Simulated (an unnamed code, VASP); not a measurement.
# Te2Pd (Merenskyite): VASP beside the unnamed code, part 2 of 2

Wanted: the spread between two codes on one cell, functional and k mesh.

VASP 6.6.1 and the unnamed code.

So far: Starting point; the unnamed code: zone-centre phonons, PBEsol.

The database entry behind the starting cell has ideal inner coordinates that were not refined, so it need not match the best structure at ambient conditions.

**3. VASP: zone-centre phonons, PBEsol**

Level of this step: PBEsol; plane waves and PAW (Te, Pd) (VASP).

The same cell, functional, mesh and smearing now go to VASP, with its own data sets and cutoff.

Lines of VASP's logs that name or quote its potential files are left out.

Input file INCAR:

```
SYSTEM = Te2Pd
PREC = Accurate
ENCUT = 450
EDIFF = 1E-08
NELM = 100
ISMEAR = 1
SIGMA = 0.15
LREAL = .FALSE.
ALGO = Normal
GGA = PS
NBANDS = 17
LORBIT = 11
LWAVE = .FALSE.
LCHARG = .FALSE.
KPAR = 2
IBRION = 8
ISIF = 2
```

Input file POSCAR:

```
Te2Pd
1.0
    4.0358525354      0.0000000000      0.0000000000
   -2.0179262677      3.4951508216      0.0000000000
    0.0000000000      0.0000000000      5.0868681994
Te Pd
2 1
Direct
    0.6666666667      0.3333333333      0.7333521134
    0.3333333333      0.6666666667      0.2666478866
    0.0000000000      0.0000000000      0.0000000000
```

Input file KPOINTS:

```
Automatic mesh
0
Gamma
10 10 8
0 0 0
```

The projector-augmented-wave data sets are Te and Pd (PBE family, release 64).

The run is started by

```bash
> mpirun -np 2 vasp_std
```

Numbers of over 12 decimals in the logs are rounded to 6 here.

The log of the run:

```text
[banner, memory and clock lines left out]
running    2 mpi-ranks, on    1 nodes
 distrk:  each k-point on    1 cores,    2 groups
 distr:  one band on    1 cores,    1 groups

 POSCAR found type information on POSCAR TePd
 POSCAR found :  2 types and       3 ions
|                                                                             |
|               ----> ADVICE to this user running VASP <----                  |
|                                                                             |
|     You enforced a specific xc type in the INCAR file but a different       |
|     [... a line on the potential file left out ...]
|     I HOPE YOU KNOW WHAT YOU ARE DOING!                                     |
|                                                                             |

 LDA part: xc-table for (Slater+PW92), standard interpolation
 POSCAR, INCAR and KPOINTS ok, starting setup
 FFT: planning ... GRIDC
 FFT: planning ... GRID_SOFT
 FFT: planning ... GRID
 WAVECAR not read
 entering main loop
       N       E                     dE             d eps       ncg     rms          rms(c)
DAV:   1     0.973276218240E+02    0.97328E+02   -0.84987E+03  3196   0.976E+02
DAV:   2    -0.105298823220E+02   -0.10786E+03   -0.10510E+03  3924   0.199E+02
DAV:   3    -0.143783903860E+02   -0.38485E+01   -0.38163E+01  3784   0.390E+01
DAV:   4    -0.144318799427E+02   -0.53490E-01   -0.53403E-01  4160   0.485E+00
DAV:   5    -0.144330753736E+02   -0.11954E-02   -0.11954E-02  4039   0.655E-01    0.121E+01
DAV:   6    -0.142631908250E+02    0.16988E+00   -0.18577E+00  3332   0.135E+01    0.766E+00
DAV:   7    -0.141647880496E+02    0.98403E-01   -0.68341E-01  3321   0.965E+00    0.383E+00
DAV:   8    -0.141248922636E+02    0.39896E-01   -0.13627E-01  3488   0.359E+00    0.911E-01
DAV:   9    -0.141243793118E+02    0.51295E-03   -0.57307E-03  3754   0.568E-01    0.537E-01
DAV:  10    -0.141240947396E+02    0.28457E-03   -0.16957E-03  3485   0.271E-01    0.868E-02
DAV:  11    -0.141240632737E+02    0.31466E-04   -0.23990E-04  3477   0.101E-01    0.298E-02
DAV:  12    -0.141240631084E+02    0.16530E-06   -0.14800E-05  4053   0.271E-02    0.192E-02
DAV:  13    -0.141240626822E+02    0.42618E-06   -0.39627E-06  3540   0.148E-02    0.883E-03
DAV:  14    -0.141240623538E+02    0.32841E-06   -0.91132E-07  3476   0.940E-03    0.297E-03
DAV:  15    -0.141240623372E+02    0.16580E-07   -0.66807E-08  3767   0.178E-03    0.125E-03
DAV:  16    -0.141240623566E+02   -0.19376E-07   -0.27166E-09  1827   0.535E-04    0.528E-04
DAV:  17    -0.141240623692E+02   -0.12646E-07   -0.19053E-09  1744   0.341E-04    0.454E-05
DAV:  18    -0.141240623698E+02   -0.51023E-09   -0.24158E-10  1729   0.979E-05
   1 F= -.14124062E+02 E0= -.14123472E+02  d E =-.177171E-02
 Linear response reoptimize wavefunctions to high precision
DAV:   1    -0.141240623691E+02    0.62369E-09   -0.52181E-11  1761   0.658E-05
DAV:   2    -0.141240623691E+02    0.12960E-10   -0.59690E-12  1689   0.186E-05
 Linear response DOF=           4
 Linear response progress:
  Degree of freedom:   1/  4
       N       E                     dE             d eps       ncg     rms          rms(c)
RMM:   1    -0.436648442407E-01   -0.43665E-01    0.34149E-02 33747   0.106E+00
RMM:   2    -0.428938815555E-01    0.77096E-03   -0.14587E-03 21465   0.226E-01    0.810E-02
RMM:   3    -0.428218809983E-01    0.72001E-04   -0.50027E-05 22620   0.463E-02    0.530E-02
RMM:   4    -0.427653157120E-01    0.56565E-04   -0.15242E-05 23503   0.244E-02    0.736E-03
RMM:   5    -0.427663407162E-01   -0.10250E-05   -0.47454E-07 23860   0.460E-03    0.409E-03
RMM:   6    -0.427675933483E-01   -0.12526E-05   -0.25271E-07 24004   0.189E-03    0.962E-04
RMM:   7    -0.427671074729E-01    0.48588E-06   -0.74408E-08 24516   0.387E-04    0.418E-04
RMM:   8    -0.427668060301E-01    0.30144E-06    0.22235E-08 24469   0.164E-04    0.809E-05
RMM:   9    -0.427667461019E-01    0.59928E-07    0.25113E-09 24574   0.841E-05    0.316E-05
RMM:  10    -0.427667046324E-01    0.41469E-07    0.62820E-09 24748   0.483E-05    0.571E-06
RMM:  11    -0.427667100342E-01   -0.54018E-08   -0.58073E-09 25794   0.349E-05    0.150E-06
 first order change of Fermi-energy  -0.10078E-04
 force on displaced ion       1 direction 1 :  -3.397  -0.001   0.000
 Linear response progress:
  Degree of freedom:   2/  4
       N       E                     dE             d eps       ncg     rms          rms(c)
RMM:   1    -0.545640228671E-01   -0.54564E-01    0.37972E-02  7674   0.106E+00
RMM:   2    -0.527760317538E-01    0.17880E-02   -0.16229E-03  4990   0.237E-01    0.124E-01
RMM:   3    -0.526982201356E-01    0.77812E-04   -0.25192E-04  5296   0.101E-01    0.880E-02
RMM:   4    -0.526095841939E-01    0.88636E-04   -0.81262E-05  5282   0.579E-02    0.582E-02
RMM:   5    -0.525416934696E-01    0.67891E-04   -0.15594E-05  5408   0.252E-02    0.888E-03
RMM:   6    -0.525453684016E-01   -0.36749E-05   -0.66077E-07  5526   0.375E-03    0.586E-03
RMM:   7    -0.525461801401E-01   -0.81174E-06   -0.29211E-07  5498   0.220E-03    0.101E-03
RMM:   8    -0.525452805081E-01    0.89963E-06    0.33836E-08  5600   0.769E-04    0.545E-04
RMM:   9    -0.525447720064E-01    0.50850E-06   -0.38440E-08  5695   0.174E-04    0.102E-04
RMM:  10    -0.525448314969E-01   -0.59490E-07   -0.33387E-08  5791   0.768E-05    0.427E-05
RMM:  11    -0.525447951210E-01    0.36376E-07   -0.20712E-08  5717   0.571E-05    0.128E-05
RMM:  12    -0.525447976223E-01   -0.25013E-08   -0.24340E-08  6085   0.421E-05    0.611E-06
 first order change of Fermi-energy   0.46878E+00
 force on displaced ion       1 direction 3 :   0.000  -0.000  -6.335
 Linear response progress:
  Degree of freedom:   3/  4
       N       E                     dE             d eps       ncg     rms          rms(c)
RMM:   1    -0.260694087104E+00   -0.26069E+00   -0.26736E-01 12868   0.337E+00
RMM:   2    -0.256527053089E+00    0.41670E-02   -0.60689E-03 11590   0.490E-01    0.150E-01
RMM:   3    -0.256726555992E+00   -0.19950E-03   -0.16493E-04 12487   0.911E-02    0.910E-02
RMM:   4    -0.257310804385E+00   -0.58425E-03   -0.30261E-04 12781   0.999E-02    0.142E-02
RMM:   5    -0.257241492374E+00    0.69312E-04   -0.92186E-06 13029   0.204E-02    0.774E-03
RMM:   6    -0.257229866720E+00    0.11626E-04   -0.24967E-06 13018   0.878E-03    0.140E-03
RMM:   7    -0.257221997618E+00    0.78691E-05   -0.47104E-07 13200   0.319E-03    0.119E-03
RMM:   8    -0.257214055315E+00    0.79423E-05   -0.28138E-07 13450   0.893E-04    0.579E-04
RMM:   9    -0.257208328276E+00    0.57270E-05   -0.10396E-07 13112   0.116E-03    0.106E-04
RMM:  10    -0.257208429216E+00   -0.10094E-06   -0.17647E-07 13536   0.302E-04    0.367E-05
RMM:  11    -0.257208496005E+00   -0.66789E-07   -0.38199E-08 13807   0.117E-04    0.159E-05
RMM:  12    -0.257208566348E+00   -0.70344E-07   -0.37350E-08 14169   0.948E-05    0.152E-06
RMM:  13    -0.257208571543E+00   -0.51946E-08   -0.21124E-08 13988   0.773E-05    0.646E-07
 first order change of Fermi-energy  -0.55183E-04
 force on displaced ion       3 direction 1 :  -9.447   0.000   0.000
 Linear response progress:
  Degree of freedom:   4/  4
       N       E                     dE             d eps       ncg     rms          rms(c)
RMM:   1    -0.268148803210E+00   -0.26815E+00   -0.27138E-01  5455   0.337E+00
RMM:   2    -0.263778494966E+00    0.43703E-02   -0.61399E-03  4805   0.512E-01    0.160E-01
RMM:   3    -0.263863615554E+00   -0.85121E-04   -0.22275E-04  5164   0.104E-01    0.937E-02
RMM:   4    -0.264299310914E+00   -0.43570E-03   -0.37624E-04  5222   0.107E-01    0.170E-02
RMM:   5    -0.264223359694E+00    0.75951E-04   -0.27943E-05  5241   0.316E-02    0.795E-03
RMM:   6    -0.264238973557E+00   -0.15614E-04   -0.71998E-07  5409   0.622E-03    0.204E-03
RMM:   7    -0.264231241684E+00    0.77319E-05   -0.20999E-07  5467   0.261E-03    0.132E-03
RMM:   8    -0.264221163230E+00    0.10078E-04   -0.58660E-08  5484   0.103E-03    0.591E-04
RMM:   9    -0.264213596938E+00    0.75663E-05   -0.15365E-08  5459   0.720E-04    0.920E-05
RMM:  10    -0.264214215821E+00   -0.61888E-06   -0.39114E-08  5519   0.264E-04    0.449E-05
RMM:  11    -0.264213686955E+00    0.52887E-06   -0.11708E-07  5613   0.117E-04    0.812E-06
RMM:  12    -0.264213631088E+00    0.55868E-07   -0.21702E-08  5918   0.805E-05    0.998E-06
RMM:  13    -0.264213692052E+00   -0.60964E-07   -0.13119E-08  5719   0.700E-05    0.328E-06
RMM:  14    -0.264213720454E+00   -0.28402E-07   -0.12171E-08  5736   0.653E-05    0.813E-07
RMM:  15    -0.264213722713E+00   -0.22594E-08   -0.99494E-09  4504   0.620E-05    0.284E-07
 first order change of Fermi-energy  -0.21197E-03
 force on displaced ion       3 direction 3 :   0.000   0.000  -8.189
 Linear response finished
```

Parts of OUTCAR (step 3):

```text
ion  position               nearest neighbor table
   1  0.667  0.333  0.733-   3 2.70   3 2.70   3 2.70   2 3.33   2 3.33   2 3.33   2 3.58   2 3.58
                             2 3.58
   2  0.333  0.667  0.267-   3 2.70   3 2.70   3 2.70   1 3.33   1 3.33   1 3.33   1 3.58   1 3.58
                             1 3.58
   3  0.000  0.000  0.000-   1 2.70   2 2.70   1 2.70   2 2.70   1 2.70   2 2.70

  LATTYP: Found a hexagonal cell.
 ALAT       =     4.0358525354
 C/A-ratio  =     1.2604197390

 Subroutine GETGRP returns: Found 12 space group operations
 (whereof 12 operations were pure point group operations)

The static configuration has the point symmetry D_3d.

 Found     94 irreducible k-points:

   k-points           NKPTS =     94   k-points in BZ     NKDIM =     94   number of bands    NBANDS=     17

   dimension x,y,z NGX =    28 NGY =   28 NGZ =   36
   dimension x,y,z NGXF=    56 NGYF=   56 NGZF=   72

   ENCUT  =  450.0 eV  33.07 Ry    5.75 a.u.   6.98  6.98  8.80*2*pi/ulx,y,z

   NELECT =      22.0000    total number of electrons

 k-points in reciprocal lattice and weights: Automatic mesh
   0.00000000  0.00000000  0.00000000       0.001
   0.10000000  0.00000000  0.00000000       0.007
   0.20000000  0.00000000  0.00000000       0.007
   0.30000000  0.00000000  0.00000000       0.007
   0.40000000  0.00000000  0.00000000       0.007
   0.50000000  0.00000000  0.00000000       0.004
   0.10000000  0.10000000  0.00000000       0.007
   0.20000000  0.10000000  0.00000000       0.015
   0.30000000  0.10000000  0.00000000       0.015
[...]
0.40000000  0.20000000  0.50000000       0.007
   0.30000000  0.30000000  0.50000000       0.007

 average (electrostatic) potential at core
       1 -86.4201       2 -86.4201       3 -72.8252

  Total       -0.0025071     -0.0025071      0.0041126      0.0000000      0.0000000     -0.0000000
  in kB       -0.0559799     -0.0559799      0.0918287      0.0000000      0.0000000     -0.0000000
  external PRESSURE =      -0.0067104 kB  Pullay stress =       0.0000000 kB

  energy-cutoff  :      450.00
  volume of cell :       71.75
      direct lattice vectors                 reciprocal lattice vectors
     4.035852535  0.000000000  0.000000000     0.247779123  0.143055343  0.000000000
    -2.017926268  3.495150822  0.000000000     0.000000000  0.286110686  0.000000000
     0.000000000  0.000000000  5.086868199     0.000000000  0.000000000  0.196584610

 POSITION                                       TOTAL-FORCE (eV/Angst)
 -----------------------------------------------------------------------------------
      2.01793      1.16505      3.73047         0.000000      0.000000     -0.001228
     -0.00000      2.33010      1.35640        -0.000000      0.000000      0.001228
      0.00000      0.00000      0.00000        -0.000000      0.000000      0.000000
 -----------------------------------------------------------------------------------
    total drift:                               -0.000000     -0.000000      0.000000

 Eigenvectors and eigenvalues of the dynamical matrix
 ----------------------------------------------------

   1 f  =    5.544913 THz    34.839715 2PiTHz  184.958386 cm-1    22.931907 meV
             X         Y         Z           dx          dy          dz
      2.017926  1.165050  3.730466    -0.000008   -0.383640    0.000000
     -0.000000  2.330101  1.356403    -0.000008   -0.383640   -0.000000
      0.000000  0.000000  0.000000     0.000018    0.840024    0.000000

   2 f  =    5.544913 THz    34.839715 2PiTHz  184.958386 cm-1    22.931907 meV
             X         Y         Z           dx          dy          dz
      2.017926  1.165050  3.730466    -0.383640    0.000008    0.000000
     -0.000000  2.330101  1.356403    -0.383640    0.000008   -0.000000
      0.000000  0.000000  0.000000     0.840024   -0.000018    0.000000

   3 f  =    5.163214 THz    32.441432 2PiTHz  172.226289 cm-1    21.353329 meV
             X         Y         Z           dx          dy          dz
      2.017926  1.165050  3.730466     0.000000   -0.000000   -0.383774
     -0.000000  2.330101  1.356403     0.000000   -0.000000   -0.383774
      0.000000  0.000000  0.000000     0.000000    0.000000    0.839902

   4 f  =    4.051528 THz    25.456501 2PiTHz  135.144429 cm-1    16.755766 meV
             X         Y         Z           dx          dy          dz
      2.017926  1.165050  3.730466    -0.000000    0.000000   -0.707107
     -0.000000  2.330101  1.356403    -0.000000   -0.000000    0.707107
      0.000000  0.000000  0.000000    -0.000000    0.000000    0.000000

   5 f  =    1.990636 THz    12.507534 2PiTHz   66.400466 cm-1     8.232605 meV
             X         Y         Z           dx          dy          dz
      2.017926  1.165050  3.730466    -0.000008   -0.707107   -0.000000
     -0.000000  2.330101  1.356403     0.000008    0.707107    0.000000
      0.000000  0.000000  0.000000     0.000000    0.000000    0.000000

   6 f  =    1.990636 THz    12.507534 2PiTHz   66.400466 cm-1     8.232605 meV
             X         Y         Z           dx          dy          dz
      2.017926  1.165050  3.730466    -0.707107    0.000008   -0.000000
     -0.000000  2.330101  1.356403     0.707107   -0.000008    0.000000
      0.000000  0.000000  0.000000     0.000000    0.000000    0.000000

   7 f/i=    0.000445 THz     0.002795 2PiTHz    0.014841 cm-1     0.001840 meV
             X         Y         Z           dx          dy          dz
      2.017926  1.165050  3.730466    -0.008360    0.593928   -0.000000
     -0.000000  2.330101  1.356403    -0.008360    0.593928   -0.000000
      0.000000  0.000000  0.000000    -0.007636    0.542496    0.000000

   8 f/i=    0.000445 THz     0.002795 2PiTHz    0.014841 cm-1     0.001840 meV
             X         Y         Z           dx          dy          dz
      2.017926  1.165050  3.730466    -0.593928   -0.008360    0.000000
     -0.000000  2.330101  1.356403    -0.593928   -0.008360   -0.000000
      0.000000  0.000000  0.000000    -0.542496   -0.007636    0.000000

   9 f/i=    0.001575 THz     0.009897 2PiTHz    0.052542 cm-1     0.006514 meV
             X         Y         Z           dx          dy          dz
      2.017926  1.165050  3.730466     0.000000    0.000000    0.593900
     -0.000000  2.330101  1.356403    -0.000000    0.000000    0.593900
      0.000000  0.000000  0.000000     0.000000    0.000000    0.542738

 ELASTIC MODULI CONTR FROM IONIC RELAXATION (kBar)
 Direction    XX          YY          ZZ          XY          YZ          ZX
 --------------------------------------------------------------------------------
 XX        -494.0816    -32.5024   -235.4605      0.0000    330.8347     -0.0000
 YY         -32.5024   -494.0816   -235.4605      0.0000   -330.8347     -0.0000
 ZZ        -235.4605   -235.4605   -210.5710      0.0000      0.0000     -0.0000
 XY           0.0000      0.0000      0.0000   -230.7896     -0.0000    243.6395
 YZ         330.8347   -330.8347      0.0000     -0.0000   -474.2485      0.0000
 ZX          -0.0000     -0.0000     -0.0000    243.6395      0.0000   -257.2048
 --------------------------------------------------------------------------------
```

**4. Differences**

Known differences besides the PAW data sets themselves: the data sets hold 50 valence electrons in the unnamed code (default PAW (the set named soft_2) files) and 22 in VASP; the cutoff is 420 eV in the unnamed code and 450 eV in VASP; the unnamed code makes its cores anew for this functional, VASP keeps those of its PBE data sets; VASP leaves aspherical gradient terms in its spheres out (LASPH is not set), the unnamed code keeps them. Total energies have different zeros and are not compared.

The two programs side by side:

| quantity | unnamed code | VASP | difference |
| --- | --- | --- | --- |
| mode 4 to 5 (cm⁻¹) | 66.4 | 66.4 | -0.02 % |
| mode 6 (cm⁻¹) | 134.5 | 135.1 | -0.46 % |
| mode 7 (cm⁻¹) | 172.5 | 172.2 | +0.14 % |
| mode 8 to 9 (cm⁻¹) | 185.1 | 185.0 | +0.08 % |

**5. Results**

| Quantity | Value |
| --- | --- |
| difference in mode 6 (zone-centre phonons, PBEsol) | -0.46 % |

What this shows: The difference in mode 6 is -0.46 % (zone-centre phonons, PBEsol), within the 3 % picked in this series as the mark of a large difference. 1 further run on this material is not shown. Differences of this kind measure data sets and numerical settings, not the functional's error against experiment.

[Lines on the potential files, build, host, timing and source positions are cut from VASP's logs without a mark.]

[Logs are printed without paths, hosts, clocks, repeated set-up lines and the standing remarks that a program may print on its own settings, such as how far it seeks lower states.]

[Hosts, paths, dates, database ids (printed as entryN), source tags and the programs' standing remarks are cut or masked in the printed files.]
